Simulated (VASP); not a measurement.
# Which magnetic order does NbCrP take?, part 2 of 3

Is NbCrP a ferromagnet or an antiferromagnet at this level? The start is a computed cell from the Materials Project.

VASP 6.6.1, plane waves and PAW; the level of theory is named at each step.

Still holding for the runs below: The magnetic state follows from one typed start and may not be the lowest.

So far, largest spin moment in the PAW sphere (μB): step 2 (magnetic order, 12 atoms, start order ferro) 1.41.

### Step 3. Magnetic order, 12 atoms, start order antiferro

This step: PBE, spin-polarised, from moments of both signs; plane waves and PAW (Nb_sv, Cr_pv, P) (VASP 6.6.1).

The input, INCAR:

```
SYSTEM = NbCrP
PREC = Normal
ENCUT = 360
EDIFF = 1E-06
NELM = 150
ISMEAR = -1
SIGMA = 0.05
LREAL = .FALSE.
ALGO = Normal
GGA = PE
NBANDS = 76
ISPIN = 2
MAGMOM = 0 0 0 0 2.5 2.5 -2.5 -2.5 0 0 0 0
LASPH = .TRUE.
LMAXMIX = 4
LORBIT = 11
LWAVE = .FALSE.
LCHARG = .TRUE.
KPAR = 4
AMIX = 0.2
BMIX = 1E-04
AMIX_MAG = 0.8
BMIX_MAG = 1E-04
```

The input, POSCAR:

```
NbCrP
1.0
    6.2884547106      0.0000000000      0.0000000000
    0.0000000000      3.5360822200      0.0000000000
    0.0000000000      0.0000000000      7.4213666007
Nb Cr P
4 4 4
Direct
    0.5300557600      0.2500000000      0.8267057800
    0.0300557600      0.2500000000      0.6732942200
    0.9699442400      0.7500000000      0.3267057700
    0.4699442400      0.7500000000      0.1732942300
    0.3570215600      0.7500000000      0.5622066200
    0.1429784400      0.2500000000      0.0622066200
    0.8570215600      0.7500000000      0.9377933800
    0.6429784400      0.2500000000      0.4377933800
    0.2699073200      0.2500000000      0.3705804100
    0.7699073200      0.2500000000      0.1294195900
    0.7300926800      0.7500000000      0.6294195900
    0.2300926800      0.7500000000      0.8705804100
```

The input, KPOINTS:

```
Automatic mesh
0
Gamma
8 12 6
0 0 0
```

The projector-augmented-wave data sets are Nb_sv, Cr_pv and P (PBE family, release 64).

On the command line:

```bash
> mpirun -np 4 vasp_std
```

What it wrote:

```text
[... set-up lines as in an earlier step ...]
 entering main loop
       N       E                     dE             d eps       ncg     rms          rms(c)
DAV:   1     0.130458471871E+04    0.13046E+04   -0.52638E+04 43840   0.134E+03
DAV:   2     0.205703257311E+02   -0.12840E+04   -0.12452E+04 42600   0.505E+02
DAV:   3    -0.107414930783E+03   -0.12799E+03   -0.12233E+03 66296   0.143E+02
DAV:   4    -0.117750088117E+03   -0.10335E+02   -0.10163E+02 64600   0.346E+01
DAV:   5    -0.118579370092E+03   -0.82928E+00   -0.82472E+00 74496   0.928E+00    0.368E+01
DAV:   6    -0.112601905733E+03    0.59775E+01   -0.44246E+01 56376   0.291E+01    0.174E+01
DAV:   7    -0.111084203643E+03    0.15177E+01   -0.21524E+01 64328   0.200E+01    0.178E+01
DAV:   8    -0.109414914560E+03    0.16693E+01   -0.10725E+01 56484   0.138E+01    0.668E+00
DAV:   9    -0.109361486192E+03    0.53428E-01   -0.81380E-01 65928   0.321E+00    0.343E+00
DAV:  10    -0.109333335952E+03    0.28150E-01   -0.21390E-01 53052   0.155E+00    0.114E+00
DAV:  11    -0.109330699933E+03    0.26360E-02   -0.43007E-02 63184   0.937E-01    0.777E-01
DAV:  12    -0.109330049190E+03    0.65074E-03   -0.19289E-02 53256   0.766E-01    0.293E-01
DAV:  13    -0.109330354745E+03   -0.30555E-03   -0.26561E-03 66568   0.254E-01    0.139E-01
DAV:  14    -0.109330279225E+03    0.75520E-04   -0.58897E-04 65464   0.111E-01    0.722E-02
DAV:  15    -0.109330289209E+03   -0.99843E-05   -0.10056E-04 63736   0.409E-02    0.212E-02
DAV:  16    -0.109330284959E+03    0.42499E-05   -0.30627E-05 53820   0.199E-02    0.132E-02
DAV:  17    -0.109330285375E+03   -0.41629E-06   -0.30009E-06 38776   0.907E-03
   1 F= -.10933029E+03 E0= -.10928377E+03  d E =-.930310E-01  mag=     0.0000
```

Elapsed: 12 min, on 4 MPI ranks of AMD EPYC 7R43, shared host; peak memory 4.6 GiB; 47 min of CPU time.

From OUTCAR (step 3):

```text
 Found    140 irreducible k-points:

   NELECT =     120.0000    total number of electrons

 E-fermi :  11.9762

 spin component 1
 k-point     1 :       0.0000    0.0000    0.0000
  band No.  band energies     occupation
    ...
     56      11.1648      1.00000
     57      11.1925      1.00000
     58      11.4034      0.99999
     59      11.6616      0.99815
     60      11.7912      0.97588
     61      12.0546      0.17248
     62      12.1833      0.01565
     63      12.3147      0.00115
     64      12.3796      0.00031
     65      12.7014      0.00000
    ...

 k-point     2 :       0.1250    0.0000    0.0000
  band No.  band energies     occupation
    ...
     57      11.1261      1.00000
     58      11.5437      0.99982
     59      11.6407      0.99878
     60      11.8588      0.91279
     61      11.9585      0.58783
     62      12.2733      0.00262
     63      12.3666      0.00041
     64      12.3957      0.00023
     65      12.6117      0.00000
     66      12.7598      0.00000
    ...

 k-point     3 :       0.2500    0.0000    0.0000
  band No.  band energies     occupation
    ...
     56      11.0420      1.00000
     57      11.2433      1.00000
     58      11.4812      0.99995
     59      11.7086      0.99529
     60      11.7300      0.99278
     61      11.9870      0.44604
     62      12.3138      0.00117
     63      12.3550      0.00051
     64      12.5409      0.00001
     65      12.5608      0.00001
    ...

 k-point     4 :       0.3750    0.0000    0.0000
  band No.  band energies     occupation
    ...
     57      11.5104      0.99991
     58      11.5931      0.99953
     59      11.6309      0.99900
     60      11.7759      0.98212
     61      11.9485      0.63531
     62      12.1367      0.03881
     63      12.3631      0.00044
     64      12.3698      0.00038
     65      12.7030      0.00000
     66      12.7966      0.00000
    ...

  Total       -3.3208419     -3.3951950     -3.5427385      0.0000000      0.0000000      0.0000000
  in kB      -32.2410074    -32.9628781    -34.3953315      0.0000000      0.0000000      0.0000000
  external PRESSURE =     -33.1997390 kB  Pullay stress =       0.0000000 kB

 POSITION                                       TOTAL-FORCE (eV/Angst)
 -----------------------------------------------------------------------------------
      3.33323      0.88402      6.13529         0.127122     -0.000000      0.021583
      0.18900      0.88402      4.99676         0.127122      0.000000     -0.021583
      6.09945      2.65206      2.42460        -0.127122     -0.000000      0.021583
      2.95522      2.65206      1.28608        -0.127122      0.000000     -0.021583
      2.24511      2.65206      4.17234         0.045653     -0.000000     -0.342540
      0.89911      0.88402      0.46166        -0.045653     -0.000000     -0.342540
      5.38934      2.65206      6.95971         0.045653      0.000000      0.342540
      4.04334      0.88402      3.24903        -0.045653     -0.000000      0.342540
      1.69730      0.88402      2.75021         0.026980     -0.000000     -0.135833
      4.84153      0.88402      0.96047         0.026980     -0.000000      0.135833
      4.59115      2.65206      4.67115        -0.026980      0.000000      0.135833
      1.44693      2.65206      6.46090        -0.026980      0.000000     -0.135833
 -----------------------------------------------------------------------------------
    total drift:                                0.000244      0.000000     -0.000187

  FREE ENERGIE OF THE ION-ELECTRON SYSTEM (eV)
  ---------------------------------------------------
  free  energy   TOTEN  =      -109.3302853755 eV

  energy  without entropy=     -109.2372543336  energy(sigma->0) =     -109.28376985

 total charge
# of ion       s       p       d       tot
------------------------------------------
    1        2.150   6.022   2.480  10.652
    2        2.150   6.022   2.480  10.652
    3        2.150   6.022   2.480  10.652
    4        2.150   6.022   2.480  10.652
    5        0.325   6.363   4.324  11.013
    6        0.325   6.363   4.324  11.013
    7        0.325   6.363   4.324  11.013
    8        0.325   6.363   4.324  11.013
    9        0.989   1.524   0.000   2.513
   10        0.989   1.524   0.000   2.513
   11        0.989   1.524   0.000   2.513
   12        0.989   1.524   0.000   2.513
--------------------------------------------------
tot         13.859  55.637  27.216  96.712

 magnetization (x)
# of ion       s       p       d       tot
------------------------------------------
    1        0.001   0.001   0.008   0.009
    2       -0.001  -0.001  -0.008  -0.009
    3        0.001   0.001   0.008   0.009
    4       -0.001  -0.001  -0.008  -0.009
    5        0.014   0.018   1.176   1.208
    6        0.014   0.018   1.176   1.208
    7       -0.014  -0.018  -1.176  -1.208
    8       -0.014  -0.018  -1.176  -1.208
    9       -0.002  -0.008   0.000  -0.011
   10        0.002   0.008   0.000   0.011
   11        0.002   0.008   0.000   0.011
   12       -0.002  -0.008   0.000  -0.011
--------------------------------------------------
tot          0.000   0.000  -0.000  -0.000

[... 9 parts as in an earlier step ...]

[... 4 further parts left out ...]
```

Numbers from this step:

```yaml
free_energy_toten: -109.3303 eV
energy_at_zero_smearing: -109.2838 eV
fermi_energy: 11.98 eV
```

Spin moment in the PAW sphere by atom:

```csv
atom,spin moment in the PAW sphere (μB)
Nb1,0.01
Nb2,-0.01
Nb3,0.01
Nb4,-0.01
Cr5,1.21
Cr6,1.21
Cr7,-1.21
Cr8,-1.21
P9,-0.01
P10,0.01
P11,0.01
P12,-0.01
```

Force by atom:

```csv
atom,x (eV/Å),y (eV/Å),z (eV/Å),size
Nb1,0.127,0.000,0.022,0.129
Nb2,0.127,0.000,-0.022,0.129
Nb3,-0.127,0.000,0.022,0.129
Nb4,-0.127,0.000,-0.022,0.129
Cr5,0.046,0.000,-0.343,0.346
Cr6,-0.046,0.000,-0.343,0.346
Cr7,0.046,0.000,0.343,0.346
Cr8,-0.046,0.000,0.343,0.346
P9,0.027,0.000,-0.136,0.138
P10,0.027,0.000,0.136,0.138
P11,-0.027,0.000,0.136,0.138
P12,-0.027,0.000,-0.136,0.138
```

Spin density in the ac plane at fractional y = 0.250, with atoms of Nb and Cr and P within 0.2 Å of it.

Ten even steps from '0' (-1.1 e/Å³) to '9' (1.3 e/Å³), each cell a mean:
```
45554444444444444
44444444444444444
44444444444444444
44444444444444444
44444444444444444
44444444444444444
44444444444444444
44444444444444444
44444444444444444
44444444443334444
44444444430024444
44444444430024444
44444444443234444
44444444444444444
44444444444444444
44444444444444444
45554444444444444
56775444444444444
57985444444444444
56765444444444444
```
Columns run along a (6.3 Å), rows up along c (7.4 Å). Atoms in or near the plane, at fractional coordinates: Nb at (0.53, 0.83), Nb at (0.03, 0.67), Cr at (0.14, 0.06), Cr at (0.64, 0.44), P at (0.27, 0.37), P at (0.77, 0.13).

Valence density in the ac plane at fractional y = 0.250, with atoms of Nb and Cr and P within 0.2 Å of it. It is the smooth field of the valence electrons, not physical close to the nuclei.

Ten even steps from '_' (0 e/Å³) to '@' (11 e/Å³), each cell a mean:
```
____....__________________________
________________::::..____________
______________..==++--..__________
______________::++++--..__________
::::__________..----::__________..
++==::____________..____________--
++++::________________________..--
==--..__________________________::
....______________________________
____________________::--..________
__________________::##@@==________
__________________::##%%==________
____________________::--..________
__________________________________
__________________________________
__________________________________
____....__________________________
__--**==..________________________
..++@@##::________________________
__--**++..________________________
```
Columns run along a (6.3 Å), rows up along c (7.4 Å). Atoms in or near the plane, at fractional coordinates: Nb at (0.53, 0.83), Nb at (0.03, 0.67), Cr at (0.14, 0.06), Cr at (0.64, 0.44), P at (0.27, 0.37), P at (0.77, 0.13).

The largest moment at the end is 1.21 μB, and the moments of the cell sum to 0.00 μB.

### Step 4. Magnetic order, 12 atoms, start order antiferro (run 2)

INCAR, as its differences from that of step 3:

```diff
@@ -12,3 +12,3 @@
 ISPIN = 2
-MAGMOM = 0 0 0 0 2.5 2.5 -2.5 -2.5 0 0 0 0
+MAGMOM = 0 0 0 0 2.5 -2.5 -2.5 2.5 0 0 0 0
 LASPH = .TRUE.
@@ -17,3 +17,3 @@
 LWAVE = .FALSE.
-LCHARG = .TRUE.
+LCHARG = .FALSE.
 KPAR = 4
```

POSCAR is that of step 3.

KPOINTS is that of step 3.

On the command line:

```bash
> mpirun -np 4 vasp_std
```

What it wrote:

```text
[... set-up lines as in an earlier step ...]
 entering main loop
       N       E                     dE             d eps       ncg     rms          rms(c)
DAV:   1     0.130426607051E+04    0.13043E+04   -0.52643E+04 43872   0.134E+03
DAV:   2     0.204432982155E+02   -0.12838E+04   -0.12449E+04 42600   0.504E+02
DAV:   3    -0.107304044335E+03   -0.12775E+03   -0.12227E+03 66368   0.143E+02
DAV:   4    -0.117529872632E+03   -0.10226E+02   -0.10058E+02 64520   0.344E+01
[...]
DAV:  15    -0.109328540777E+03    0.69733E-05   -0.10332E-04 57416   0.388E-02    0.180E-02
DAV:  16    -0.109328537645E+03    0.31316E-05   -0.32694E-05 59884   0.204E-02    0.140E-02
DAV:  17    -0.109328537284E+03    0.36056E-06   -0.26037E-06 36940   0.727E-03
   1 F= -.10932854E+03 E0= -.10928365E+03  d E =-.897838E-01  mag=    -0.0000
```

Elapsed: 13 min, on 4 MPI ranks; peak memory 4.6 GiB; 50 min of CPU time.

Parts of OUTCAR (step 4):

```text
  Total       -3.5024479     -3.2232351     -3.6032733     -0.0000000      0.0000000      0.0000000
  in kB      -34.0041631    -31.2933735    -34.9830449     -0.0000000      0.0000000      0.0000000
  external PRESSURE =     -33.4268605 kB  Pullay stress =       0.0000000 kB

 POSITION                                       TOTAL-FORCE (eV/Angst)
 -----------------------------------------------------------------------------------
      3.33323      0.88402      6.13529         0.128454      0.000000     -0.018332
      0.18900      0.88402      4.99676         0.128454     -0.000000      0.018332
      6.09945      2.65206      2.42460        -0.128454      0.000000     -0.018332
      2.95522      2.65206      1.28608        -0.128454      0.000000      0.018332
      2.24511      2.65206      4.17234        -0.049979     -0.000000     -0.281207
      0.89911      0.88402      0.46166         0.049979     -0.000000     -0.281207
      5.38934      2.65206      6.95971        -0.049979      0.000000      0.281207
      4.04334      0.88402      3.24903         0.049979     -0.000000      0.281207
      1.69730      0.88402      2.75021         0.121334      0.000000     -0.057269
      4.84153      0.88402      0.96047         0.121334      0.000000      0.057269
      4.59115      2.65206      4.67115        -0.121334      0.000000      0.057269
      1.44693      2.65206      6.46090        -0.121334     -0.000000     -0.057269
 -----------------------------------------------------------------------------------
    total drift:                                0.000244      0.000000     -0.000187

  FREE ENERGIE OF THE ION-ELECTRON SYSTEM (eV)
  ---------------------------------------------------
  free  energy   TOTEN  =      -109.3285372843 eV

  energy  without entropy=     -109.2387534414  energy(sigma->0) =     -109.28364536

 magnetization (x)
# of ion       s       p       d       tot
------------------------------------------
    1       -0.000   0.001  -0.005  -0.004
    2        0.000  -0.001   0.005   0.004
    3        0.000  -0.001   0.005   0.004
    4       -0.000   0.001  -0.005  -0.004
    5        0.011   0.015   1.163   1.190
    6       -0.011  -0.015  -1.163  -1.190
    7       -0.011  -0.015  -1.163  -1.190
    8        0.011   0.015   1.163   1.190
    9       -0.002  -0.005   0.000  -0.007
   10        0.002   0.005   0.000   0.007
   11       -0.002  -0.005   0.000  -0.007
   12        0.002   0.005   0.000   0.007
--------------------------------------------------
tot          0.000   0.000  -0.000  -0.000

[... 2 parts as in an earlier step ...]

[... 1 further part left out ...]
[key lines of the parts left out:]
E-fermi :  11.9473
```

Spin moment in the PAW sphere by atom:

```csv
atom,spin moment in the PAW sphere (μB)
Nb1,0.00
Nb2,0.00
Nb3,0.00
Nb4,0.00
Cr5,1.19
Cr6,-1.19
Cr7,-1.19
Cr8,1.19
P9,-0.01
P10,0.01
P11,-0.01
P12,0.01
```

The largest moment at the end is 1.19 μB, and the moments of the cell sum to 0.00 μB.

(Continued in part 3 of 3.)

[Lines on the potential files, build, host, timing and source positions are cut from VASP's logs without a mark.]

[Logs are printed without paths, hosts, clocks, repeated set-up lines and the standing remarks that a program may print on its own settings, such as how far it seeks lower states.]

[Hosts, paths, dates, database ids (printed as entryN), source tags and the programs' standing remarks are cut or masked in the printed files.]

[Runs that stopped without an error message from VASP are left out.]

[In band tables of VASP the shares of atoms and orbitals are scaled to a sum of 1 inside the atoms' spheres.]
